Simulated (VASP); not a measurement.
# LuSb (Fm-3m) in VASP: a series of runs, part 2 of 2

VASP 6.6.1.

## 3. Single point, PBEsol

This run uses another cell than the first one, of 28.08 Å³/atom, 1.042 times its volume.

INCAR reads:

```
SYSTEM = LuSb
PREC = Accurate
ENCUT = 520
EDIFF = 1E-7
ISMEAR = -1
SIGMA = 0.05
LREAL = .False.
LASPH = .True.
NELM = 100
ALGO = Normal
ISIF = 2
LWAVE = .False.
LCHARG = .True.
GGA = PS
LELF = .True.
LVHAR = .True.
NBANDS = 22
```

KPOINTS reads:

```
Automatic mesh
0
Gamma
  8 8 8
  0 0 0
```

POSCAR reads:

```
LuSb
1.0
    0.0000000000      3.0393300000      3.0393300000
    3.0393300000      0.0000000000      3.0393300000
    3.0393300000      3.0393300000      0.0000000000
Lu Sb
1 1
Direct
    0.0000000000      0.0000000000      0.0000000000
    0.5000000000      0.5000000000      0.5000000000
```

Potentials or basis: VASP PAW PBE potentials, release 64 (Lu, Sb).

Started as:

```bash
$ cat potpaw_PBE.64/Lu/POTCAR potpaw_PBE.64/Sb/POTCAR > POTCAR
$ mpirun -np 1 vasp_std > vasp.out
```

OUTCAR:

```text
SYSTEM = LuSb
   PREC = Accurate
   ENCUT = 520
   EDIFF = 1E-7
   ISMEAR = -1
   LREAL = .False.
   LASPH = .True.
   NELM = 100
   ISIF = 2
   GGA = PS

 ion  position               nearest neighbor table
   1  0.000  0.000  0.000-   2 3.04   2 3.04   2 3.04   2 3.04   2 3.04   2 3.04
   2  0.500  0.500  0.500-   1 3.04   1 3.04   1 3.04   1 3.04   1 3.04   1 3.04

  LATTYP: Found a face centered cubic cell.
 ALAT       =     6.0786600000

  Lattice vectors:

 A1 = (   0.0000000000,   3.0393300000,   3.0393300000)
 A2 = (   3.0393300000,   0.0000000000,   3.0393300000)
 A3 = (   3.0393300000,   3.0393300000,   0.0000000000)

Analysis of symmetry for initial positions (statically):
=====================================================================
 Subroutine PRICEL returns:
 Original cell was already a primitive cell.

 Routine SETGRP: Setting up the symmetry group for a
 face centered cubic supercell.

 Subroutine GETGRP returns: Found 48 space group operations
 (whereof 48 operations were pure point group operations)
 out of a pool of 48 trial point group operations.

The static configuration has the point symmetry O_h .

Analysis of symmetry for dynamics (positions and initial velocities):
=====================================================================
 Subroutine PRICEL returns:
 Original cell was already a primitive cell.

 Routine SETGRP: Setting up the symmetry group for a
 face centered cubic supercell.

 Subroutine GETGRP returns: Found 48 space group operations
 (whereof 48 operations were pure point group operations)
 out of a pool of 48 trial point group operations.

The dynamic configuration has the point symmetry O_h .

 Subroutine INISYM returns: Found 48 space group operations
 (whereof 48 operations are pure point group operations),
 and found     1 'primitive' translations

[... 101 lines left out ...]
   ISYM   =      2    0-nonsym 1-usesym 2-fastsym
   POTIM  = 0.5000    time-step for ionic-motion
   TEBEG  =    0.0;   TEEND  =   0.0 temperature during run
   PSTRESS=    0.0 pullay stress
   NELECT =      30.0000    total number of electrons
   NUPDOWN=      -1.0000    fix difference up-down
   EMIN   =  10.00;   EMAX   =-10.00  energy-range for DOS
   EFERMI =   0.00;   METHOD = LEGACY
   ISMEAR =    -1;   SIGMA  =   0.05  broadening in eV -4-tet -1-fermi 0-gaus
   EFERMI_NEDOS =   21; number of points for ismear=-14 and -15
   IALGO  =     38    algorithm
   IMIX   =      4    mixing-type and parameters
     AMIX     =   0.40;   BMIX     =  1.00
     AMIX_MAG =   1.60;   BMIX_MAG =  1.00
  volume/ion in A,a.u.               =      28.08       189.47
  Fermi-wavevector in a.u.,A,eV,Ry     =   1.328395  2.510303 24.009311  1.764635
  Thomas-Fermi vector in A             =   2.457636
   LORBIT       =      0    0 simple, 1 ext, 2 COOP (PROOUT), +10 PAW based schemes
   GGA     = PS    functional components
   LHFCALC =     F    Hartree Fock is set to
   AEXX    =    0.0000 exact exchange contribution
   IVDW    =     0    specifies the selected vdW correction
   LEPSILON=     F    determine dielectric tensor
   LRPA    =     F    only Hartree local field effects (RPA)
 non-spin polarized calculation
  energy-cutoff  :      520.00
  volume of cell :       56.15
 maximum number of plane-waves:      1540
   NGX = 15   NGY = 15   NGZ = 15

 number of electron      30.0000010 magnetization

 Free energy of the ion-electron system (eV)
  ---------------------------------------------------
  ext. energy  EPLUGINS =         0.00000000
  ---------------------------------------------------
  free energy    TOTEN  =       -11.53331292 eV

  energy without entropy =      -11.52978226  energy(sigma->0) =      -11.53154759

 E-fermi :   4.7955     XC(G=0): -10.4150

 val. band max:        4.7685078839   @ k =   0.1250   0.1250   0.0000
 cond. band min:       4.9640713095   @ k =   0.2500   0.2500   0.0000
 fundamental gap:      0.1955634256
 Fermi energy:         4.7954521966

 k-point     1 :       0.0000    0.0000    0.0000
  band No.  band energies     occupation
      1     -51.8002      2.00000
      2     -22.4412      2.00000
      3     -22.4412      2.00000
      4     -22.4412      2.00000
      5      -5.6002      2.00000
      6      -0.5070      2.00000
[... 589 lines left out ...]
     21      10.4866      0.00000
     22      13.2342      0.00000

 [... further k-points ...]
[... 5 lines left out ...]
  --------------------------------------------------------------------------------------
  -------------------------------------------------------------------------------------
  Total       -0.7967880     -0.7967880     -0.7967880      0.0000000      0.0000000     -0.0000000
  in kB      -22.7347302    -22.7347302    -22.7347302      0.0000000      0.0000000     -0.0000000
  external PRESSURE =     -22.7347302 kB  Pullay stress =       0.0000000 kB

 VOLUME and BASIS-vectors are now :
 -----------------------------------------------------------------------------
  energy-cutoff  :      520.00
  volume of cell :       56.15
      direct lattice vectors                 reciprocal lattice vectors
     0.000000000  3.039330000  3.039330000    -0.164509941  0.164509941  0.164509941
     3.039330000  0.000000000  3.039330000     0.164509941 -0.164509941  0.164509941
     3.039330000  3.039330000  0.000000000     0.164509941  0.164509941 -0.164509941

 POSITION                                       TOTAL-FORCE (eV/Angst)
 -----------------------------------------------------------------------------------
      0.00000      0.00000      0.00000         0.000000      0.000000      0.000000
      3.03933      3.03933      3.03933        -0.000000      0.000000     -0.000000
 -----------------------------------------------------------------------------------
    total drift:                                0.000000     -0.000000     -0.000000

  FREE ENERGIE OF THE ION-ELECTRON SYSTEM (eV)
  ---------------------------------------------------
  free  energy   TOTEN  =       -11.5333129202 eV

  energy  without entropy=      -11.5297822605  energy(sigma->0) =      -11.53154759
```

stdout:

```text
POSCAR found type information on POSCAR LuSb
 POSCAR found :  2 types and       2 ions
 scaLAPACK will be used
 -----------------------------------------------------------------------------
|                                                                             |
|                                                                             |
|     You enforced a specific xc type in the INCAR file but a different       |
|     I HOPE YOU KNOW WHAT YOU ARE DOING!                                     |
|                                                                             |
 -----------------------------------------------------------------------------

 LDA part: xc-table for (Slater+PW92), standard interpolation
 POSCAR, INCAR and KPOINTS ok, starting setup
 FFT: planning ... GRIDC
 FFT: planning ... GRID_SOFT
 FFT: planning ... GRID
 WAVECAR not read
 entering main loop
```

It took 45 s on 1 thread of AMD EPYC 7R43 (Zen 3), shared host; peak memory 0.17 GiB.

Results:

* Free energy: -11.5333 eV
* Pressure: -2.3 GPa
* Band gap on the k mesh: none (metal or under the smearing width)

Caveat: the PAW data sets were made with another functional, which shifts forces and pressure a little. Spin-orbit coupling is left out, which matters for the levels of Lu, Sb.
